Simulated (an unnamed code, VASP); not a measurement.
# Ge (Germanium) in two plane-wave programs

Aim: how closely do two programs agree when they are given the same cell, functional and k mesh? The cell is taken from a series of runs on this material, whose earlier steps may have relaxed, scaled, displaced or heated it; both programs get it as it stands.

Method: plane waves, with VASP 6.6.1 beside it; PBEsol, in the unnamed code.

## (1) Starting point

It takes space group Imma (No. 74, orthorhombic). Conventional cell: a = 3.973 Å, b = 4.015 Å, c = 5.697 Å, α = 90.00°, β = 90.00°, γ = 90.00°. Nearest to Ge lie 4 Ge at 2.45 to 2.46 Å.

Structure file:

```
Ge
1.0
    -0.01469    2.82418    2.84852
     2.82418   -0.01469    2.84852
     2.80948    2.80948    0.00000
Ge
2
Direct
  0.49929 0.49929 0.50071
  0.75071 0.75071 0.74929
```

## (2) VASP: zone-centre phonons, PBEsol

Second derivatives magnify differences that forces hide, and they need a tight electronic threshold.

Lines of VASP's logs that name or quote its potential files are left out.

INCAR

```
SYSTEM = Ge
PREC = Accurate
ENCUT = 500
EDIFF = 1E-08
NELM = 120
ISMEAR = 1
SIGMA = 0.2
LREAL = .FALSE.
ALGO = Normal
GGA = PS
NBANDS = 20
LORBIT = 11
LWAVE = .FALSE.
LCHARG = .FALSE.
ISIF = 2
IBRION = 8
LASPH = .TRUE.
GGA_COMPAT = .FALSE.
KPAR = 2
```

POSCAR

```
Ge
1.0
   -0.0146931081      2.8241774527      2.8485214407
    2.8241774527     -0.0146931081      2.8485214407
    2.8094843447      2.8094843447      0.0000000000
Ge
2
Direct
    0.4992859609      0.4992859609      0.5007140391
    0.7507140391      0.7507140391      0.7492859609
```

KPOINTS

```
Automatic mesh
0
Gamma
16 16 16
0 0 0
```

Potentials, in the order of the species: Ge_d (PBE family, release 64).

Launch:

```bash
$ mpirun -np 2 vasp_std
```

Numbers of over 12 decimals in the logs are rounded to 6 here.

The program printed:

```text
[banner, memory and clock lines left out]
running    2 mpi-ranks, on    1 nodes
 distrk:  each k-point on    1 cores,    2 groups
 distr:  one band on    1 cores,    1 groups

 POSCAR found type information on POSCAR Ge
 POSCAR found :  1 types and       2 ions
|                                                                             |
|               ----> ADVICE to this user running VASP <----                  |
|                                                                             |
|     You enforced a specific xc type in the INCAR file but a different       |
|     [... a line on the potential file left out ...]
|     I HOPE YOU KNOW WHAT YOU ARE DOING!                                     |
|                                                                             |

 LDA part: xc-table for (Slater+PW92), standard interpolation
 POSCAR, INCAR and KPOINTS ok, starting setup
 FFT: planning ... GRIDC
 FFT: planning ... GRID_SOFT
 FFT: planning ... GRID
 WAVECAR not read
 entering main loop
       N       E                     dE             d eps       ncg     rms          rms(c)
DAV:   1     0.182539491453E+03    0.18254E+03   -0.14644E+04 26844   0.373E+03
DAV:   2     0.156468376731E+02   -0.16689E+03   -0.16246E+03 24928   0.589E+02
DAV:   3    -0.920787565889E+01   -0.24855E+02   -0.24689E+02 28000   0.144E+02
DAV:   4    -0.100099189105E+02   -0.80204E+00   -0.80152E+00 28012   0.305E+01
DAV:   5    -0.100232481841E+02   -0.13329E-01   -0.13329E-01 27872   0.430E+00    0.324E+00
DAV:   6    -0.992061554253E+01    0.10263E+00   -0.36864E-02 32796   0.239E+00    0.185E+00
DAV:   7    -0.987164136462E+01    0.48974E-01   -0.60691E-02 26332   0.253E+00    0.156E-01
DAV:   8    -0.987264177681E+01   -0.10004E-02   -0.68932E-03 28248   0.120E+00    0.514E-02
DAV:   9    -0.987274858417E+01   -0.10681E-03   -0.23966E-04 28036   0.218E-01    0.105E-02
DAV:  10    -0.987276180090E+01   -0.13217E-04   -0.19692E-05 31388   0.385E-02    0.537E-03
DAV:  11    -0.987276285962E+01   -0.10587E-05   -0.44157E-06 33188   0.319E-02    0.132E-03
DAV:  12    -0.987276250587E+01    0.35375E-06   -0.78639E-07 33104   0.171E-02    0.384E-04
DAV:  13    -0.987276250259E+01    0.32833E-08   -0.23994E-08 23832   0.199E-03
   1 F= -.98727625E+01 E0= -.98728154E+01  d E =0.158632E-03
 Linear response reoptimize wavefunctions to high precision
DAV:   1    -0.987276248098E+01    0.21607E-07   -0.86671E-09 24396   0.172E-03
DAV:   2    -0.987276248107E+01   -0.84583E-10   -0.93968E-10 15308   0.293E-04
 Linear response DOF=           2
 Linear response progress:
  Degree of freedom:   1/  2
       N       E                     dE             d eps       ncg     rms          rms(c)
RMM:   1    -0.186658462215E+00   -0.18666E+00    0.83884E+00100182   0.449E+01
RMM:   2    -0.193843643877E+00   -0.71852E-02   -0.13029E-02132647   0.108E+00    0.737E-02
RMM:   3    -0.193872697775E+00   -0.29054E-04   -0.93169E-04140737   0.314E-01    0.426E-02
RMM:   4    -0.193777839877E+00    0.94858E-04   -0.59414E-05150290   0.796E-02    0.460E-03
RMM:   5    -0.193779405430E+00   -0.15656E-05   -0.43967E-06144658   0.174E-02    0.239E-03
RMM:   6    -0.193785669653E+00   -0.62642E-05   -0.75525E-07147182   0.489E-03    0.307E-04
RMM:   7    -0.193784653329E+00    0.10163E-05   -0.16914E-06151014   0.151E-03    0.186E-04
RMM:   8    -0.193783447073E+00    0.12063E-05    0.39343E-07153174   0.562E-04    0.401E-05
RMM:   9    -0.193783386792E+00    0.60281E-07   -0.66990E-07156157   0.244E-04    0.191E-05
RMM:  10    -0.193783516139E+00   -0.12935E-06    0.45623E-07155915   0.118E-04    0.580E-06
RMM:  11    -0.193783552358E+00   -0.36219E-07   -0.43446E-08158170   0.709E-05    0.296E-06
RMM:  12    -0.193783566519E+00   -0.14161E-07   -0.26465E-08174424   0.510E-05    0.205E-06
RMM:  13    -0.193783586116E+00   -0.19597E-07    0.66532E-09187134   0.424E-05    0.348E-07
RMM:  14    -0.193783589095E+00   -0.29784E-08    0.48454E-09182509   0.382E-05    0.928E-08
 first order change of Fermi-energy   0.25846E-04
 force on displaced ion       1 direction 1 : -10.991   0.002   0.000
 Linear response progress:
  Degree of freedom:   2/  2
       N       E                     dE             d eps       ncg     rms          rms(c)
RMM:   1    -0.186726391628E+00   -0.18673E+00    0.83289E+00 30185   0.448E+01
RMM:   2    -0.193910468503E+00   -0.71841E-02   -0.13169E-02 40302   0.108E+00    0.745E-02
RMM:   3    -0.193938364919E+00   -0.27896E-04   -0.92353E-04 42751   0.313E-01    0.431E-02
RMM:   4    -0.193851427886E+00    0.86937E-04   -0.59646E-05 45516   0.789E-02    0.452E-03
RMM:   5    -0.193852290227E+00   -0.86234E-06   -0.29937E-06 43801   0.173E-02    0.236E-03
RMM:   6    -0.193857824875E+00   -0.55346E-05   -0.21309E-07 44389   0.481E-03    0.301E-04
RMM:   7    -0.193856816025E+00    0.10089E-05   -0.13857E-08 45599   0.149E-03    0.177E-04
RMM:   8    -0.193855610381E+00    0.12056E-05   -0.19864E-09 46004   0.556E-04    0.403E-05
RMM:   9    -0.193855547266E+00    0.63115E-07   -0.54700E-09 45921   0.237E-04    0.188E-05
RMM:  10    -0.193855689842E+00   -0.14258E-06   -0.95137E-09 46559   0.112E-04    0.601E-06
RMM:  11    -0.193855726761E+00   -0.36919E-07   -0.16336E-08 48324   0.669E-05    0.272E-06
RMM:  12    -0.193855754311E+00   -0.27550E-07   -0.13618E-08 51498   0.487E-05    0.100E-06
RMM:  13    -0.193855757796E+00   -0.34847E-08   -0.18920E-09 55271   0.405E-05    0.528E-07
 first order change of Fermi-energy  -0.47922E+00
 force on displaced ion       1 direction 3 :   0.000   0.000 -10.877
 Linear response finished
```

From OUTCAR (step 2):

```text
ion  position               nearest neighbor table
   1  0.499  0.499  0.501-   2 2.45   2 2.45   2 2.46   2 2.46
   2  0.751  0.751  0.749-   1 2.45   1 2.45   1 2.46   1 2.46

  LATTYP: Found a body centered orthorhombic cell.
 ALAT       =     3.9732108635
 B/A-ratio  =     1.0104596476
 C/A-ratio  =     1.4338637130

 Subroutine GETGRP returns: Found  8 space group operations
 (whereof  4 operations were pure point group operations)

The static configuration has the point symmetry C_2v.
 The point group associated with its full space group is D_2h.

 Found    621 irreducible k-points:

   k-points           NKPTS =    621   k-points in BZ     NKDIM =    621   number of bands    NBANDS=     20

   dimension x,y,z NGX =    30 NGY =   30 NGZ =   30
   dimension x,y,z NGXF=    60 NGYF=   60 NGZF=   60

   ENCUT  =  500.0 eV  36.75 Ry    6.06 a.u.   7.31  7.31  7.24*2*pi/ulx,y,z

   NELECT =      28.0000    total number of electrons

 k-points in reciprocal lattice and weights: Automatic mesh
   0.00000000  0.00000000  0.00000000       0.000
   0.06250000 -0.00000000  0.00000000       0.001
   0.12500000 -0.00000000  0.00000000       0.001
   0.18750000  0.00000000  0.00000000       0.001
   0.25000000 -0.00000000  0.00000000       0.001
   0.31250000 -0.00000000  0.00000000       0.001
   0.37500000  0.00000000  0.00000000       0.001
   0.43750000  0.00000000  0.00000000       0.001
   0.50000000 -0.00000000  0.00000000       0.000
[...]
0.25000000  0.25000000  0.50000000       0.000
  -0.25000000  0.25000000  0.50000000       0.000

 average (electrostatic) potential at core
       1 -74.1958       2 -74.1958

  Total        0.1293763      0.1293763     -0.0472873      0.1752172      0.0000000      0.0000000
  in kB        4.5618779      4.5618779     -1.6673739      6.1782537      0.0000000      0.0000000
  external PRESSURE =       2.4854607 kB  Pullay stress =       0.0000000 kB

  energy-cutoff  :      500.00
  volume of cell :       45.44
      direct lattice vectors                 reciprocal lattice vectors
    -0.014693108  2.824177453  2.848521441    -0.176126382  0.176126382  0.175529660
     2.824177453 -0.014693108  2.848521441     0.176126382 -0.176126382  0.175529660
     2.809484345  2.809484345  0.000000000     0.177968602  0.177968602 -0.175529660

 POSITION                                       TOTAL-FORCE (eV/Angst)
 -----------------------------------------------------------------------------------
      2.80948      2.80948      2.84445         0.000000      0.000000     -0.000067
      4.21423      4.21423      4.27685        -0.000000     -0.000000      0.000067
 -----------------------------------------------------------------------------------
    total drift:                               -0.000000     -0.000000      0.000000

 Eigenvectors and eigenvalues of the dynamical matrix
 ----------------------------------------------------

   1 f  =    8.602777 THz    54.052842 2PiTHz  286.957755 cm-1    35.578211 meV
             X         Y         Z           dx          dy          dz
      2.809484  2.809484  2.844454     0.500000   -0.500000    0.000000
      4.214227  4.214227  4.276850    -0.500000    0.500000   -0.000000

   2 f  =    8.601070 THz    54.042118 2PiTHz  286.900821 cm-1    35.571152 meV
             X         Y         Z           dx          dy          dz
      2.809484  2.809484  2.844454    -0.500000   -0.500000    0.000000
      4.214227  4.214227  4.276850     0.500000    0.500000   -0.000000

   3 f  =    8.557014 THz    53.765306 2PiTHz  285.431271 cm-1    35.388951 meV
             X         Y         Z           dx          dy          dz
      2.809484  2.809484  2.844454    -0.000000   -0.000000   -0.707107
      4.214227  4.214227  4.276850     0.000000    0.000000    0.707107

   4 f  =    0.000000 THz     0.000001 2PiTHz    0.000004 cm-1     0.000000 meV
             X         Y         Z           dx          dy          dz
      2.809484  2.809484  2.844454    -0.062631    0.396082    0.582406
      4.214227  4.214227  4.276850    -0.062631    0.396082    0.582406

   5 f/i=    0.000000 THz     0.000000 2PiTHz    0.000001 cm-1     0.000000 meV
             X         Y         Z           dx          dy          dz
      2.809484  2.809484  2.844454    -0.702067    0.011700   -0.083456
      4.214227  4.214227  4.276850    -0.702067    0.011700   -0.083456

   6 f/i=    0.000000 THz     0.000001 2PiTHz    0.000006 cm-1     0.000001 meV
             X         Y         Z           dx          dy          dz
      2.809484  2.809484  2.844454     0.056384    0.585647   -0.392223
      4.214227  4.214227  4.276850     0.056384    0.585647   -0.392223

 ELASTIC MODULI CONTR FROM IONIC RELAXATION (kBar)
 Direction    XX          YY          ZZ          XY          YZ          ZX
 --------------------------------------------------------------------------------
 XX          -0.0389     -0.0389     -0.0672     -2.9326      0.0000      0.0000
 YY          -0.0389     -0.0389     -0.0672     -2.9326      0.0000      0.0000
 ZZ          -0.0672     -0.0672     -0.1160     -5.0637      0.0000      0.0000
 XY          -2.9326     -2.9326     -5.0637   -221.0563      0.0000      0.0000
 YZ           0.0000      0.0000      0.0000      0.0000   -221.4219    -17.2913
 ZX           0.0000      0.0000      0.0000      0.0000    -17.2913   -208.4532
 --------------------------------------------------------------------------------
```

The gap is under twice the smearing width, so the edge states are partly filled and the run can't tell a small gap from a semimetal. Methfessel-Paxton smearing is not meant for a cell with a gap.

## (3) the unnamed code: zone-centre phonons, PBEsol

The unnamed code runs on its PAW soft_1 files.

The same cell, functional, mesh and smearing now go to the unnamed code, which takes its cutoff from its data sets.

input.yaml

```yaml
crystal:
  lattice:
    - [-0.0146931081, 2.8241774527, 2.8485214407]
    - [2.8241774527, -0.0146931081, 2.8485214407]
    - [2.8094843447, 2.8094843447, 0.0]
  atoms:
    - { symbol: Ge, position: [0.4992859609, 0.4992859609, 0.5007140391] }
    - { symbol: Ge, position: [0.7507140391, 0.7507140391, 0.7492859609] }
kpoints:
  mp_grid: { grid: [16, 16, 16] }
hamiltonian:
  xc: pbesol
  pseudopotentials: { kind: paw, paw: { folder: soft_1 }, xc_functional: pbe }
scf:
  occupations: { method: methfessel_paxton, width: 0.2 }
output:
  eigenvalues: true
phonons:
  method: dfpt
```

Launch:

```bash
$ dft run input.yaml --threads 4 --pin off --max-ram 10240MiB --backend cpu --events-out ev --progress --plain --runs-dir out
```

The program printed:

```text
zone centre: on kpoints.mp_grid the ground state, and the responses unless they are solved on pairs of k-points, stand on 1098 of the mesh's 4096 k-points, reduced under 2 symmetry operations, with k and −k counted as one. Each operation leaves every solved displacement unchanged or reverses it
Engine: dft, aarch64-unknown-linux-gnu
Pseudopotentials: kind: paw
Pseudopotential: Ge, paw, valence charge 14, recommended cutoff 420 eV (normal), soft_1/Ge.paw
Functional definition: PBEsol
  exchange = pbesol_x
  correlation = pbesol_c
Crystal: 2 atoms, lattice volume = 45.438 Å³
Basis set: ecut = 420 eV, 893 PW (Γ), exchange–correlation on 64×64×64 points (8 copies of the dense FFT grid, shifted against one another)
Bands: 18, of which v1, the nominal top of the filled ones, is band 14 counted from 1 (13 counted from 0)
Symmetry: 8 space group operations
k-points: 1098 of 4096 (irreducible under 2 space group operations, time reversal used)
Non-local potential: Ge, projectors of the file, l = 0: 2, l = 1: 2, l = 2: 3, l = 3: 1
PAW form: soft (Blöchl's): semilocal exchange-correlation on the pseudo side does not see the compensation charge
PAW frozen core: Ge, regenerated for the run's functional, and the local potential with it (the file was generated under x = pbe(κ = 0.804, μ = 0.219515), c = pbe(β = 0.066725))
PAW one-centre angular grid: Ge, 590 points (default); XC on 64 Gauss nodes
Initial density: superposition of atomic densities (chi_scale 0.1, normalization cell)
Initial wavefunctions: pseudopotential atomic-orbital guess
Functional: x = pbesol(κ = 0.804, μ = 0.123457), c = pbesol(β = 0.046)
SCF iter   1: F=—  HF=-8507.075876 eV  |F-HF|=—  |Δ(HF+E_count)|=         —  Δρ=3.52e-2  dr2=4.47e-1  ethr=3.10e-3  ⟨swp⟩=5.1  Hψ=89557  notcnv=0
preconditioner: auto → Kerker (q_TF=auto, 2.517 Å⁻¹)  [metal: Δε(μ)=0.078 eV  Ē_g=23.270 eV  σ=0.200 eV  W_gap=0.31  n_scr=14 (ndim 8)  ℏωp=29.1 eV  f_vac=0.000  D(μ)=0.03/eV (n_scr^D=0)]
SCF iter   2: F=—  HF=-8507.049268 eV  |F-HF|=—  |Δ(HF+E_count)|=   2.66e-2  S|Δr|=    0.00e0  Δρ=2.29e-2  dr2=2.23e-1  ethr=1.60e-3  ⟨swp⟩=1.0  Hψ=28548  notcnv=0
SCF iter   3: F=—  HF=-8507.004750 eV  |F-HF|=—  |Δ(HF+E_count)|=   4.45e-2  S|Δr|=    0.00e0  Δρ=3.79e-3  dr2=1.19e-2  ethr=7.96e-4  ⟨swp⟩=1.1  Hψ=19855  notcnv=0
SCF iter   4: F=—  HF=-8507.004651 eV  |F-HF|=—  |Δ(HF+E_count)|=   9.95e-5  S|Δr|=    0.00e0  Δρ=2.55e-3  dr2=4.16e-3  ethr=4.24e-5  ⟨swp⟩=2.0  Hψ=34680  notcnv=0
SCF iter   5: F=—  HF=-8507.005403 eV  |F-HF|=—  |Δ(HF+E_count)|=   7.53e-4  S|Δr|=    0.00e0  Δρ=6.13e-4  dr2=1.58e-4  ethr=1.49e-5  ⟨swp⟩=2.0  Hψ=35139  notcnv=0
SCF iter   6: F=—  HF=-8507.005521 eV  |F-HF|=—  |Δ(HF+E_count)|=   1.18e-4  S|Δr|=    0.00e0  Δρ=1.20e-4  dr2=4.20e-6  ethr=5.63e-7  ⟨swp⟩=2.0  Hψ=35177  notcnv=0
SCF iter   7: F=—  HF=-8507.005535 eV  |F-HF|=—  |Δ(HF+E_count)|=   1.38e-5  S|Δr|=    0.00e0  Δρ=2.72e-5  dr2=2.24e-7  ethr=1.50e-8  ⟨swp⟩=2.0  Hψ=35178  notcnv=0
SCF iter   8: F=—  HF=-8507.005535 eV  |F-HF|=—  |Δ(HF+E_count)|=   3.63e-7  S|Δr|=    0.00e0  Δρ=3.93e-6  dr2=6.05e-9  ethr=8.01e-10  ⟨swp⟩=2.0  Hψ=35178  notcnv=0
SCF iter   9: F=—  HF=-8507.005535 eV  |F-HF|=—  |Δ(HF+E_count)|=   2.15e-8  S|Δr|=    0.00e0  Δρ=1.11e-6  dr2=7.17e-10  ethr=2.16e-11  ⟨swp⟩=2.0  Hψ=24197  notcnv=0
SCF iter  10: F=—  HF=-8507.005535 eV  |F-HF|=—  |Δ(HF+E_count)|=   1.16e-9  S|Δr|=    0.00e0  Δρ=2.83e-7  dr2=6.88e-11  ethr=2.56e-12  ⟨swp⟩=2.0  Hψ=24198  notcnv=0
SCF iter  11: F=-8507.005535 eV  HF=-8507.005535 eV  |F-HF|=1.82e-12  |Δ(HF+E_count)|=  2.91e-11  S|Δr|=    0.00e0  Δρ=8.31e-8  dr2=3.85e-12  ethr=1.00e-12  ⟨swp⟩=5.2  Hψ=75061  notcnv=0
SCF 1 converged in 11 iterations: F = -8507.005535 eV  dr2 = 3.85e-12
  greatest PAW one-centre occupation: 0.998 electrons in one spin orbital (limit 2), on the Ge atom at site 1 (counted from 0), in its partial waves of l = 2
DFPT response loops at Γ: preconditioner auto → Kerker (q_TF=auto, 2.517 Å⁻¹) (partly filled bands, converged f_vac=0.061); β = 1.00, the filter's whole step (`scf.mixing.beta` (0.50) is not read by the response loops under this deck's `scf.mixing.preconditioner`; to damp them name `kerker` or `kerker_dos`, under which they read `scf.mixing.beta`, and type it under 1.00, their step now; both keys bind the ground state too); Broyden in place of MSR1
SCF converged after 11 iterations
Stability not checked: this state was not tested for a lower state beside it, because cold or Methfessel-Paxton smearing, or corrected tetrahedra, fill the levels in a way that the test cannot read (fill_not_monotonic; see scf.lower_state_search)
Free energy (F): -8507.005535 eV
Harris-Foulkes:  -8507.005535 eV  (|F-HF|=1.82e-12)
Internal energy: -8507.005688 eV  (E = F + TS)
E sigma→0 (E₀):  -8507.005573 eV
Entropy (-TS):   0.000153 eV (0.077 meV/atom)
Fermi energy:    8.389091 eV
Step filling:    the computed levels leave a gap of 0.0721 eV = 0.4 smearing widths at the electron count; against every level under it full and every level over it empty, smearing changes F+E_penalty+E_count by +0.085 meV and its σ→0 estimate by +0.046 meV
--- Per-component energies (eV) ---
  E_band       = -304.845035
  E_kinetic    = 185.764074
  E_local      = -4509.056498  (includes V_loc(G=0)·N_el)
  E_nonlocal   = 438.788492
  E_hartree    = 2146.668674
  E_xc         = -142.219997
  E_vxc        = -130.364405  (∫ρ·V_xc dr)
  E_paw        = -3944.772415  (= ΣΔE_a)
  E_vpaw       = -583.314057  (= ΣTr[D̂ρ^β])
  E_aug_tail   = 0.000033  (compensation charges beyond the density's cutoff)
  E_ewald      = -2684.013926
  E_core_change = 1.835876  (= ΣΔE_core)
  E_smearing   = 0.000153  (= −TS)
  E_closure    = 0.000000  (closes the sum)
  Σ components = -8507.005535   (vs F -8507.005535, Δ=0.00e0)
--- Band table (eV; the first three rows and the last of 1098) ---
  k-point 0: bands = [... 10 lower, -4.4029, 8.3094, 8.3167, 8.3377, 8.4325, 10.8241, 10.9194, 10.9249]
  k-point 1: bands = [... 10 lower, -4.3548, 7.2295, 8.2395, 8.2553, 9.1310, 10.9574, 11.0457, 11.1334]
  k-point 2: bands = [... 10 lower, -4.2113, 6.0169, 8.0041, 8.0110, 9.3101, 11.2811, 11.3577, 11.8403]
  k-point 1097: bands = [... 10 lower, -0.5751, -0.5285, 5.2655, 5.3929, 8.9912, 9.1584, 17.7740, 17.8360]
--- Phonons (Γ-DFPT): 2 representative perturbations + reference, on 1098 of 4096 k-points (Σ response iterations 6) ---
  k mesh reduced under 2 symmetry operations, with k and −k counted as one. Each operation leaves every solved displacement unchanged or reverses it
  ASR residual: 1.077e-5 → 0.000e0 eV/Å²; symmetrization residual: 2.245e-9 eV/Å²
  ASR residual per site (eV/Å²): 1.08e-5 1.08e-5
  Γ frequencies (cm⁻¹): 0.00 0.00 0.00 285.47 285.75 286.37
  non-analytic LO–TO correction: not included (Born effective charges unavailable; polar crystals: no LO–TO splitting at Γ)
```

The job ended after 55 s (4 threads of Arm Neoverse V2, shared host; peak memory 2.7 GiB).

## (4) Side by side

Known differences besides the potentials themselves: the cutoff is 420 eV in the unnamed code and 500 eV in VASP; the unnamed code makes its cores anew for this functional, VASP keeps those of its PBE data sets. Total energies have different zeros and are not compared.

Both answers:

| quantity | unnamed code | VASP | difference |
| --- | --- | --- | --- |
| optical mode 1 (cm⁻¹) | 285.5 | 285.4 | +0.01 % |
| optical mode 2 (cm⁻¹) | 285.8 | 286.9 | -0.40 % |
| optical mode 3 (cm⁻¹) | 286.4 | 287.0 | -0.20 % |

Modes are paired by rising frequency, not by their patterns, so a pair may set unlike modes beside each other; they are those without the splitting of longitudinal modes.

## (5) Outcome

| Item | Value |
| --- | --- |
| r.m.s. difference of the optical zone-centre modes, each program's sorted by frequency (zone-centre phonons, PBEsol) | 0.75 cm⁻¹ |

In words: The r.m.s. difference of the optical zone-centre modes, each program's sorted by frequency is 0.75 cm⁻¹ (zone-centre phonons, PBEsol). How closely two codes agree says nothing of how well the functional describes the real material.

[Lines on the potential files, build, host, timing and source positions are cut from VASP's logs without a mark.]

[Logs are printed without paths, hosts, clocks, repeated set-up lines and the standing remarks that a program may print on its own settings, such as how far it seeks lower states.]

[Hosts, paths, dates, database ids (printed as entryN), source tags and the programs' standing remarks are cut or masked in the printed files.]

[VASP runs that did not converge can be left out without a line of their own.]
